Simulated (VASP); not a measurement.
# Lu3TlC (Pm-3m) in VASP: a series of runs

Runs on Lu3TlC. Level: PBEsol. Tasks: single point.

Program: VASP 6.6.1. These are calculated values, not measurements. Logs are shortened: lines on timing, memory, paths and dates and some standing lists are left out, and cuts for length are marked.

## (1) The cell of the first run

The structure is cubic, space group Pm-3m (No. 221). The conventional cell has a = 4.616 Å, b = 4.616 Å, c = 4.616 Å, α = 90.00°, β = 90.00°, γ = 90.00°. Within 3.1 Å of Lu (site symmetry 4/mmm) lie 2 C at 2.31 Å. Within 4.3 Å of Tl (site symmetry m-3m) lie 12 Lu at 3.26 Å and 8 C at 4.00 Å. C (site symmetry m-3m) has 6 Lu at 2.31 Å within 3.1 Å.

## (2) Single point, PBEsol

INCAR reads:

```
SYSTEM = Lu3TlC
PREC = Accurate ; ENCUT = 600
EDIFF = 1E-6 ; ISMEAR = -1
SIGMA = 0.05 ; LREAL = .False.
LASPH = .True. ; NELM = 120
ALGO = Normal ; ISIF = 2
LWAVE = .False. ; LCHARG = .False.
GGA = PS ; NBANDS = 54
GGA_COMPAT = .False.
```

KPOINTS reads:

```
regular mesh
0
Gamma
  5 5 5
  0 0 0
```

POSCAR reads:

```
Lu3TlC
1.0
    4.6159778794      0.0000000000      0.0000000000
    0.0000000000      4.6159778794      0.0000000000
    0.0000000000      0.0000000000      4.6159778794
Lu Tl C
3 1 1
Direct
    0.5000000000      0.0000000000      0.5000000000
    0.0000000000      0.5000000000      0.5000000000
    0.5000000000      0.5000000000      0.0000000000
    0.0000000000      0.0000000000      0.0000000000
    0.5000000000      0.5000000000      0.5000000000
```

Potentials or basis: VASP PAW PBE potentials, release 64 (Lu, Tl_d, C).

Command:

```sh
cat potpaw_PBE.64/Lu/POTCAR potpaw_PBE.64/Tl_d/POTCAR potpaw_PBE.64/C/POTCAR > POTCAR
mpirun -np 1 vasp_std > vasp.out
```

OUTCAR:

```text
SYSTEM = Lu3TlC
   PREC = Accurate
   ENCUT = 600
   EDIFF = 1E-6
   ISMEAR = -1
   LREAL = .False.
   LASPH = .True.
   NELM = 120
   ISIF = 2
   GGA = PS

 ion  position               nearest neighbor table
   1  0.500  0.000  0.500-   5 2.31   5 2.31   4 3.26   2 3.26   3 3.26   4 3.26   2 3.26   3 3.26
                             3 3.26   3 3.26   2 3.26   4 3.26   4 3.26   2 3.26
   2  0.000  0.500  0.500-   5 2.31   5 2.31   4 3.26   1 3.26   3 3.26   4 3.26   1 3.26   4 3.26
                             4 3.26   1 3.26   3 3.26   3 3.26   3 3.26   1 3.26
   3  0.500  0.500  0.000-   5 2.31   5 2.31   4 3.26   1 3.26   1 3.26   2 3.26   2 3.26   1 3.26
                             4 3.26   1 3.26   2 3.26   4 3.26   2 3.26   4 3.26
   4  0.000  0.000  0.000-   1 3.26   2 3.26   3 3.26   1 3.26   2 3.26   2 3.26   3 3.26   2 3.26
                             1 3.26   3 3.26   1 3.26   3 3.26
   5  0.500  0.500  0.500-   1 2.31   2 2.31   3 2.31   3 2.31   1 2.31   2 2.31

  LATTYP: Found a simple cubic cell.
 ALAT       =     4.6159778794

  Lattice vectors:

 A1 = (   4.6159778794,   0.0000000000,   0.0000000000)
 A2 = (   0.0000000000,   4.6159778794,   0.0000000000)
 A3 = (   0.0000000000,   0.0000000000,   4.6159778794)

Analysis of symmetry for initial positions (statically):
=====================================================================
 Subroutine PRICEL returns:
 Original cell was already a primitive cell.

 Routine SETGRP: Setting up the symmetry group for a
 simple cubic supercell.

 Subroutine GETGRP returns: Found 48 space group operations
 (whereof 48 operations were pure point group operations)
 out of a pool of 48 trial point group operations.

The static configuration has the point symmetry O_h .

Analysis of symmetry for dynamics (positions and initial velocities):
=====================================================================
 Subroutine PRICEL returns:
 Original cell was already a primitive cell.

 Routine SETGRP: Setting up the symmetry group for a
 simple cubic supercell.

 Subroutine GETGRP returns: Found 48 space group operations
 (whereof 48 operations were pure point group operations)
 out of a pool of 48 trial point group operations.

The dynamic configuration has the point symmetry O_h .

 Subroutine INISYM returns: Found 48 space group operations
 (whereof 48 operations are pure point group operations),
 and found     1 'primitive' translations

----------------------------------------------------------------------------------------

                                     Primitive cell

  volume of cell :      98.3538

  direct lattice vectors                    reciprocal lattice vectors
     4.615977879  0.000000000  0.000000000     0.216638820  0.000000000  0.000000000
     0.000000000  4.615977879  0.000000000     0.000000000  0.216638820  0.000000000
     0.000000000  0.000000000  4.615977879     0.000000000  0.000000000  0.216638820

  length of vectors
     4.615977879  4.615977879  4.615977879     0.216638820  0.216638820  0.216638820

  position of ions in fractional coordinates (direct lattice)
     0.500000000  0.000000000  0.500000000
     0.000000000  0.500000000  0.500000000
     0.500000000  0.500000000  0.000000000
     0.000000000  0.000000000  0.000000000
     0.500000000  0.500000000  0.500000000

  ion indices of the primitive-cell ions
   primitive index   ion index
                 1           1
                 2           2
                 3           3
                 4           4
                 5           5

----------------------------------------------------------------------------------------

 KPOINTS: regular mesh

Automatic generation of k-mesh.
 Grid dimensions read from file:
 generate k-points for:    5    5    5

 Generating k-lattice:

  Cartesian coordinates                     Fractional coordinates (reciprocal lattice)
     0.043327764  0.000000000  0.000000000     0.200000000  0.000000000  0.000000000
     0.000000000  0.043327764  0.000000000     0.000000000  0.200000000  0.000000000
     0.000000000  0.000000000  0.043327764     0.000000000  0.000000000  0.200000000

  Length of vectors
     0.043327764  0.043327764  0.043327764

  Shift w.r.t. Gamma in fractional coordinates (k-lattice)
     0.000000000  0.000000000  0.000000000

 Subroutine IBZKPT returns following result:
 ===========================================

 Found     10 irreducible k-points:

 Following reciprocal coordinates:
            Coordinates               Weight
  0.000000  0.000000  0.000000      1.000000
  0.200000  0.000000  0.000000      6.000000
  0.400000  0.000000  0.000000      6.000000
  0.200000  0.200000  0.000000     12.000000
  0.400000  0.200000  0.000000     24.000000
  0.400000  0.400000  0.000000     12.000000
  0.200000  0.200000  0.200000      8.000000
  0.400000  0.200000  0.200000     24.000000
  0.400000  0.400000  0.200000     24.000000
  0.400000  0.400000  0.400000      8.000000
   k-points           NKPTS =     10   k-points in BZ     NKDIM =     10   number of bands    NBANDS=     54
   number of dos      NEDOS =    301   number of ions     NIONS =      5
   total plane-waves  NPLWV =  64000
   dimension x,y,z NGX =    40 NGY =   40 NGZ =   40
   dimension x,y,z NGXF=    80 NGYF=   80 NGZF=   80
   ions per type =               3   1   1
   NGX,Y,Z   is equivalent  to a cutoff of  14.41, 14.41, 14.41 a.u.
   NGXF,Y,Z  is equivalent  to a cutoff of  28.81, 28.81, 28.81 a.u.
 SYSTEM =  Lu3TlC
   PREC   = accura    normal or accurate (medium, high low for compatibility)
   ISTART =      0    job   : 0-new  1-cont  2-samecut
   ICHARG =      2    charge: 1-file 2-atom 10-const
   ISPIN  =      1    spin polarized calculation?
   LNONCOLLINEAR =      F non collinear calculations
   LSORBIT =      F    spin-orbit coupling
   LASPH  =      T    aspherical Exc in radial PAW
   ENCUT  =  600.0 eV  44.10 Ry    6.64 a.u.   9.22  9.22  9.22*2*pi/ulx,y,z
   NELM   =    120;   NELMIN=  2; NELMDL= -5     # of ELM steps
   EDIFF  = 0.1E-05   stopping-criterion for ELM
   LREAL  =      F    real-space projection
[... 7 lines left out ...]
   TEBEG  =    0.0;   TEEND  =   0.0 temperature during run
   PSTRESS=    0.0 pullay stress
   NELECT =      92.0000    total number of electrons
   NUPDOWN=      -1.0000    fix difference up-down
   EMIN   =  10.00;   EMAX   =-10.00  energy-range for DOS
   EFERMI =   0.00;   METHOD = LEGACY
   ISMEAR =    -1;   SIGMA  =   0.05  broadening in eV -4-tet -1-fermi 0-gaus
   EFERMI_NEDOS =   21; number of points for ismear=-14 and -15
   IALGO  =     38    algorithm
   IMIX   =      4    mixing-type and parameters
     AMIX     =   0.40;   BMIX     =  1.00
     AMIX_MAG =   1.60;   BMIX_MAG =  1.00
  volume/ion in A,a.u.               =      19.67       132.74
  Fermi-wavevector in a.u.,A,eV,Ry     =   1.601058  3.025561 34.876992  2.563387
  Thomas-Fermi vector in A             =   2.698096
   LORBIT       =      0    0 simple, 1 ext, 2 COOP (PROOUT), +10 PAW based schemes
   GGA     = PS    functional components
   LHFCALC =     F    Hartree Fock is set to
   AEXX    =    0.0000 exact exchange contribution
   IVDW    =     0    specifies the selected vdW correction
   LEPSILON=     F    determine dielectric tensor
   LRPA    =     F    only Hartree local field effects (RPA)
 non-spin polarized calculation
  energy-cutoff  :      600.00
  volume of cell :       98.35
 maximum number of plane-waves:      3295
 NGX is ok and might be reduce to    40
   NGX = 19   NGY = 19   NGZ = 19

 number of electron      92.0000030 magnetization

 Free energy of the ion-electron system (eV)
  ---------------------------------------------------
  ext. energy  EPLUGINS =         0.00000000
  ---------------------------------------------------
  free energy    TOTEN  =       -29.72862466 eV

  energy without entropy =      -29.71952487  energy(sigma->0) =      -29.72407476

 E-fermi :   4.1986     XC(G=0): -11.9042

 val. band max:        4.1195507420   @ k =   0.2000   0.0000   0.0000
 cond. band min:       4.2059249230   @ k =   0.2000   0.0000   0.0000
 fundamental gap:      0.0863741810
 Fermi energy:         4.1985583883

 k-point     1 :       0.0000    0.0000    0.0000
  band No.  band energies     occupation
      1     -51.1908      2.00000
      2     -51.1236      2.00000
      3     -51.1236      2.00000
      4     -22.2212      2.00000
      5     -22.2212      2.00000
      6     -22.2212      2.00000
[... 46 lines left out ...]
     53       8.7125      0.00000
     54       8.7125      0.00000

 k-point     2 :       0.2000    0.0000    0.0000
  band No.  band energies     occupation
      1     -51.1852      2.00000
      2     -51.1292      2.00000
      3     -51.1236      2.00000
      4     -22.1892      2.00000
      5     -22.1892      2.00000
      6     -22.1757      2.00000
[... 46 lines left out ...]
     53       8.9571      0.00000
     54       9.3428      0.00000

 k-point     3 :       0.4000    0.0000    0.0000
  band No.  band energies     occupation
      1     -51.1720      2.00000
      2     -51.1423      2.00000
      3     -51.1235      2.00000
      4     -22.1212      2.00000
      5     -22.1212      2.00000
      6     -22.0597      2.00000
[... 46 lines left out ...]
     53       8.1634      0.00000
     54       8.3477      0.00000

 k-point     4 :       0.2000    0.2000    0.0000
  band No.  band energies     occupation
      1     -51.1800      2.00000
      2     -51.1313      2.00000
      3     -51.1266      2.00000
      4     -22.2150      2.00000
      5     -22.1563      2.00000
      6     -22.0948      2.00000
[... 46 lines left out ...]
     53       8.9491      0.00000
     54       9.3858      0.00000

 k-point     5 :       0.4000    0.2000    0.0000
  band No.  band energies     occupation
      1     -51.1677      2.00000
      2     -51.1424      2.00000
      3     -51.1277      2.00000
      4     -22.1682      2.00000
      5     -22.0848      2.00000
      6     -22.0681      2.00000
[... 46 lines left out ...]
     53       8.9200      0.00000
     54       8.9491      0.00000

 k-point     6 :       0.4000    0.4000    0.0000
  band No.  band energies     occupation
      1     -51.1568      2.00000
      2     -51.1437      2.00000
      3     -51.1371      2.00000
      4     -22.2020      2.00000
      5     -22.1417      2.00000
      6     -22.0008      2.00000
[... 46 lines left out ...]
     53       8.6834      0.00000
     54       9.4132      0.00000

 k-point     7 :       0.2000    0.2000    0.2000
  band No.  band energies     occupation
      1     -51.1753      2.00000
      2     -51.1313      2.00000
      3     -51.1313      2.00000
      4     -22.2562      2.00000
      5     -22.0908      2.00000
      6     -22.0908      2.00000
[... 46 lines left out ...]
     53       8.8155      0.00000
     54       8.8165      0.00000

 k-point     8 :       0.4000    0.2000    0.2000
  band No.  band energies     occupation
      1     -51.1640      2.00000
      2     -51.1425      2.00000
      3     -51.1312      2.00000
      4     -22.2403      2.00000
      5     -22.1029      2.00000
      6     -22.0873      2.00000
[... 46 lines left out ...]
     53       8.5371      0.00000
     54       8.8084      0.00000

 k-point     9 :       0.4000    0.4000    0.2000
  band No.  band energies     occupation
      1     -51.1549      2.00000
      2     -51.1437      2.00000
      3     -51.1389      2.00000
      4     -22.2907      2.00000
      5     -22.1848      2.00000
      6     -22.0969      2.00000
[... 46 lines left out ...]
     53       8.9042      0.00000
     54       9.1548      0.00000

 k-point    10 :       0.4000    0.4000    0.4000
  band No.  band energies     occupation
      1     -51.1501      2.00000
      2     -51.1436      2.00000
      3     -51.1436      2.00000
      4     -22.4103      2.00000
      5     -22.1873      2.00000
      6     -22.1820      2.00000
[... 46 lines left out ...]
     53       9.2961      0.00000
     54       9.3939      0.00000

------------------------ aborting loop because EDIFF is reached ----------------------------------------

  FORCE on cell =-STRESS in cart. coord.  units (eV):
  Direction    XX          YY          ZZ          XY          YZ          ZX
  --------------------------------------------------------------------------------------
  -------------------------------------------------------------------------------------
  Total        4.4454680      4.4454680      4.4454680      0.0000000     -0.0000000      0.0000000
  in kB       72.4163965     72.4163965     72.4163965      0.0000000     -0.0000000      0.0000000
  external PRESSURE =      72.4163965 kB  Pullay stress =       0.0000000 kB

 VOLUME and BASIS-vectors are now :
 -----------------------------------------------------------------------------
  energy-cutoff  :      600.00
  volume of cell :       98.35
      direct lattice vectors                 reciprocal lattice vectors
     4.615977879  0.000000000  0.000000000     0.216638820  0.000000000  0.000000000
     0.000000000  4.615977879  0.000000000     0.000000000  0.216638820  0.000000000
     0.000000000  0.000000000  4.615977879     0.000000000  0.000000000  0.216638820

 POSITION                                       TOTAL-FORCE (eV/Angst)
 -----------------------------------------------------------------------------------
      2.30799      0.00000      2.30799         0.000000      0.000000      0.000000
      0.00000      2.30799      2.30799         0.000000      0.000000      0.000000
      2.30799      2.30799      0.00000         0.000000      0.000000      0.000000
      0.00000      0.00000      0.00000         0.000000      0.000000      0.000000
      2.30799      2.30799      2.30799         0.000000      0.000000      0.000000
 -----------------------------------------------------------------------------------
    total drift:                               -0.000000     -0.000000     -0.000000

  FREE ENERGIE OF THE ION-ELECTRON SYSTEM (eV)
  ---------------------------------------------------
  free  energy   TOTEN  =       -29.7286246565 eV

  energy  without entropy=      -29.7195248702  energy(sigma->0) =      -29.72407476
```

Wall time 77 s (1 thread of Intel Xeon Platinum 8375C at 2.90GHz (Ice Lake), shared host); peak memory 0.27 GiB.

Results:

* Free energy: -29.7286 eV
* Pressure: 7.2 GPa
* Band gap on the k mesh: zero (bands 46 and 47 overlap by 0.11 eV)

Caveat: the cell stands under pressure; the PAW data sets were made with another functional, which shifts forces and pressure a little; spin-orbit coupling is left out, which moves the levels of the heavy elements.

## (3) Single point, PBEsol

This run uses another cell than the first one, of 20.24 Å³/atom.

INCAR reads:

```
ALGO     = Normal         # electronic algorithm
EDIFF    = 1E-6           # SCF threshold, eV
ENCUT    = 600            # plane-wave cutoff, eV
GGA      = PS             # functional
GGA_COMPAT= F            
ISIF     = 2              # what is computed and relaxed
ISMEAR   = -1             # smearing method
LASPH    = T              # aspherical terms in the spheres
LCHARG   = T              # write CHGCAR
LELF     = T              # ELF
LREAL    = F              # projectors in reciprocal space
LVHAR    = T            
LWAVE    = F              # write WAVECAR
NBANDS   = 54             # bands
NELM     = 120            # most SCF steps
PREC     = Accurate       # precision mode
SIGMA    = 0.05           # smearing width, eV
```

KPOINTS reads:

```
k-points
0
Gamma
  5 5 5
```

POSCAR: that of step 2 with these lines changed.

```diff
@@ -2,5 +2,5 @@
 1.0
-    4.6159778794      0.0000000000      0.0000000000
-    0.0000000000      4.6159778794      0.0000000000
-    0.0000000000      0.0000000000      4.6159778794
+    4.6601526007      0.0000000000      0.0000000000
+    0.0000000000      4.6601526007      0.0000000000
+    0.0000000000      0.0000000000      4.6601526007
 Lu Tl C
```

Potentials or basis: VASP PAW PBE potentials, release 64 (Lu, Tl_d, C).

Command:

```sh
cat potpaw_PBE.64/Lu/POTCAR potpaw_PBE.64/Tl_d/POTCAR potpaw_PBE.64/C/POTCAR > POTCAR
mpirun -np 1 vasp_std > vasp.out
```

Wall time 75 s (1 thread of Intel Xeon Platinum 8375C at 2.90GHz (Ice Lake), shared host); peak memory 0.27 GiB.

Results (log left out):

| Property | Result |
| --- | --- |
| Free energy | -29.8268 eV |
| Pressure | 3.9 GPa |
| Band gap on the k mesh | zero (bands 46 and 47 overlap by 0.15 eV) |

Levels at points of the mesh, in eV from the Fermi level:
```csv
k point,band 44,band 45,band 46,band 47,band 48,band 49
"(0.00, 0.00, 0.00)",-0.40,-0.40,0.14,0.14,0.14,2.40
```

Caveat: the cell stands under pressure; the PAW data sets were made with another functional, which shifts forces and pressure a little; spin-orbit coupling is left out, which moves the levels of the heavy elements.

## (4) Single point, PBEsol

This run uses another cell than the first one, of 20.81 Å³/atom.

INCAR reads:

```
SYSTEM = Lu3TlC
PREC = Accurate
ENCUT = 600
EDIFF = 1E-6
ISMEAR = -1
SIGMA = 0.05
LREAL = .FALSE.
LASPH = .TRUE.
NELM = 120
ALGO = Normal
ISIF = 2
LWAVE = .FALSE.
LCHARG = .FALSE.
GGA = PS
NBANDS = 54
GGA_COMPAT = .FALSE.
```

KPOINTS reads:

```
regular mesh
0
G
  5 5 5
  0 0 0
```

POSCAR: that of step 3 with these lines changed.

```diff
@@ -2,5 +2,5 @@
 1.0
-    4.6601526007      0.0000000000      0.0000000000
-    0.0000000000      4.6601526007      0.0000000000
-    0.0000000000      0.0000000000      4.6601526007
+    4.7035053469      0.0000000000      0.0000000000
+    0.0000000000      4.7035053469      0.0000000000
+    0.0000000000      0.0000000000      4.7035053469
 Lu Tl C
```

Command:

```sh
cat potpaw_PBE.64/Lu/POTCAR potpaw_PBE.64/Tl_d/POTCAR potpaw_PBE.64/C/POTCAR > POTCAR
mpirun -np 1 vasp_std > vasp.out
```

Wall time 70 s (1 thread of Intel Xeon Platinum 8375C at 2.90GHz (Ice Lake), shared host); peak memory 0.28 GiB.

The run converged. Its results:

| Property | Result |
| --- | --- |
| Free energy | -29.8701 eV |
| Pressure | 1.0 GPa |
| Band gap on the k mesh | zero (bands 46 and 47 overlap by 0.18 eV) |

Levels at points of the mesh, in eV from the Fermi level:
```csv
k point,band 44,band 45,band 46,band 47,band 48,band 49
"(0.00, 0.00, 0.00)",-0.40,-0.40,0.16,0.16,0.16,2.33
```

Caveat: the PAW data sets were made with another functional, which shifts forces and pressure a little; spin-orbit coupling is left out, which moves the levels of the heavy elements.

## (5) Summary

| cell | gap on the mesh (eV) | pressure (GPa) |
| --- | --- | --- |
| a = 4.616 Å, 5 atoms | none | 7.2 |
| a = 4.660 Å, 5 atoms | none | 3.9 |
| a = 4.704 Å, 5 atoms | none | 1.0 |

Alike in all rows: task single point; level PBEsol; potentials or basis VASP PAW PBE potentials, release 64 (Lu, Tl_d, C); no spin polarisation; k mesh 5 × 5 × 5; cutoff (eV) 600; smearing fermi-dirac 0.05 eV.

Caveats: the PAW data sets were made with another functional, which shifts forces and pressure a little; spin-orbit coupling is left out, which moves the levels of the heavy elements; the cell stands under pressure (at least some runs).

Total energies depend on the potentials used, so only differences within one code and one set of settings carry meaning.
